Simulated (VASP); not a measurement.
# ReS2: relaxation of cell and atoms with PBE

ReS2, a slab with vacuum:

```
S Re
1.0
     6.39950    0.00000    0.00000
     3.14264    5.69357    0.00000
     0.00000    0.00000   21.47415
S Re
8 4
Direct
  0.80686 0.86788 0.41911
  0.27113 0.91110 0.42747
  0.30626 0.37450 0.43714
  0.77063 0.40306 0.44485
  0.13662 0.21176 0.55517
  0.60101 0.24027 0.56287
  0.63608 0.70368 0.57252
  0.10034 0.74690 0.58089
  0.51525 0.99540 0.49779
  0.94212 0.02064 0.49944
  0.96512 0.59419 0.50060
  0.39198 0.61944 0.50224
```

| Item | Value |
| --- | --- |
| Program | VASP 6.6.1 |
| Task | relaxation of cell and atoms |
| Functional | PBE |
| Potentials or basis | VASP PAW PBE potentials, release 64 (S, Re) |
| Cutoff | 600 eV |
| k mesh | 6 × 6 × 1 |
| Occupations | gaussian, width 0.03 eV |
| Spin | no spin polarisation |
| Further INCAR settings | ALGO = Normal; EDIFF = 1e-06; IBRION = 2; EDIFFG = -0.01; NSW = 90; ISIF = 3 |

| Property | Result |
| --- | --- |
| Relaxed volume | 65.44 Å³/atom |
| Relaxed cell | a = 6.410 Å, b = 6.513 Å, c = 21.474 Å, α = 90.00°, β = 90.00°, γ = 61.17° |
| Space group after relaxing (to 0.05 Å) | P-1 (No. 2) |
| Energy gained by relaxing | 1.4 meV/atom |
| Ionic steps | 15 |
| Largest force after relaxing | 0.009 eV/Å |
| Band gap on the k mesh | 1.43 eV, direct |

Forces in eV/Å, atoms in the order of the input:
```
S   -0.003  0.000 -0.007
S    0.004  0.002 -0.001
S   -0.003  0.000  0.002
S    0.004 -0.003  0.006
S   -0.004  0.003 -0.006
S    0.004  0.000 -0.003
S   -0.004 -0.002  0.000
S    0.003  0.000  0.007
Re   0.001  0.002 -0.008
Re   0.000  0.006 -0.006
Re  -0.001 -0.006  0.006
Re  -0.001 -0.002  0.009
```

The path:
```tsv
step	energy change (eV)	largest force (eV/Å)	pressure (GPa)	volume (Å³)
1	0.0000	0.3664	0.48	782.43
2	0.0167	0.3827	-0.70	795.80
3	-0.0138	0.0995	-0.01	787.73
4	-0.0161	0.0569	-0.01	786.31
5	-0.0162	0.1005	0.00	784.64
6	-0.0165	0.0662	-0.01	785.38
7	-0.0168	0.0449	-0.01	784.97
8	-0.0168	0.0329	0.00	785.05
9	-0.0170	0.0193	-0.01	785.21
10	-0.0170	0.0394	-0.01	785.40
11	-0.0170	0.0207	-0.01	785.30
12	-0.0170	0.0174	-0.01	785.27
13	-0.0170	0.0208	-0.01	785.29
14	-0.0170	0.0181	-0.01	785.28
15	-0.0171	0.0090	0.00	785.34
```

Final structure:
```yaml
crystal:
  lattice:
    - [6.40986, -0.00373, 0.00000]
    - [3.14441, 5.70364, 0.00000]
    - [0.00000, 0.00000, 21.47415]
  atoms:
    - { symbol: S, position: [0.80834, 0.86648, 0.41843] }
    - { symbol: S, position: [0.27035, 0.91105, 0.42684] }
    - { symbol: S, position: [0.30758, 0.37337, 0.43695] }
    - { symbol: S, position: [0.76999, 0.40350, 0.44487] }
    - { symbol: S, position: [0.13725, 0.21130, 0.55514] }
    - { symbol: S, position: [0.59965, 0.24144, 0.56307] }
    - { symbol: S, position: [0.63689, 0.70375, 0.57318] }
    - { symbol: S, position: [0.09890, 0.74832, 0.58159] }
    - { symbol: Re, position: [0.51493, 0.99513, 0.49742] }
    - { symbol: Re, position: [0.94191, 0.02123, 0.49937] }
    - { symbol: Re, position: [0.96532, 0.59357, 0.50065] }
    - { symbol: Re, position: [0.39230, 0.61967, 0.50260] }
```

Levels at points of the mesh, in eV from the valence-band top:
| k point | band 35 | band 36 | band 37 | band 38 | band 39 | band 40 | band 41 | band 42 |
| --- | --- | --- | --- | --- | --- | --- | --- | --- |
| (0.00, 0.00, 0.00) | -0.41 | -0.41 | -0.31 | 0.00 | 1.43 | 2.03 | 2.11 | 2.21 |
| (0.50, 0.00, 0.00) | -0.67 | -0.64 | -0.39 | -0.31 | 1.71 | 2.02 | 2.07 | 2.23 |
| (0.00, 0.50, 0.00) | -0.83 | -0.50 | -0.30 | -0.09 | 1.79 | 1.93 | 2.00 | 2.14 |
| (0.50, 0.50, 0.00) | -0.51 | -0.51 | -0.45 | -0.33 | 1.71 | 1.91 | 2.01 | 2.07 |

Run time: 40 min on 4 MPI ranks on AMD EPYC 9R45 (Zen 5), with other jobs on the host, peak memory 1.6 GiB a rank.

Caveat: spin-orbit coupling is left out, which moves the levels of the heavy elements; without dispersion, layers of such crystals drift apart on relaxing, which shifts levels and gaps; volumes and pressures include the vacuum. A hybrid or GW would open this gap; PBE tends to underestimate it.
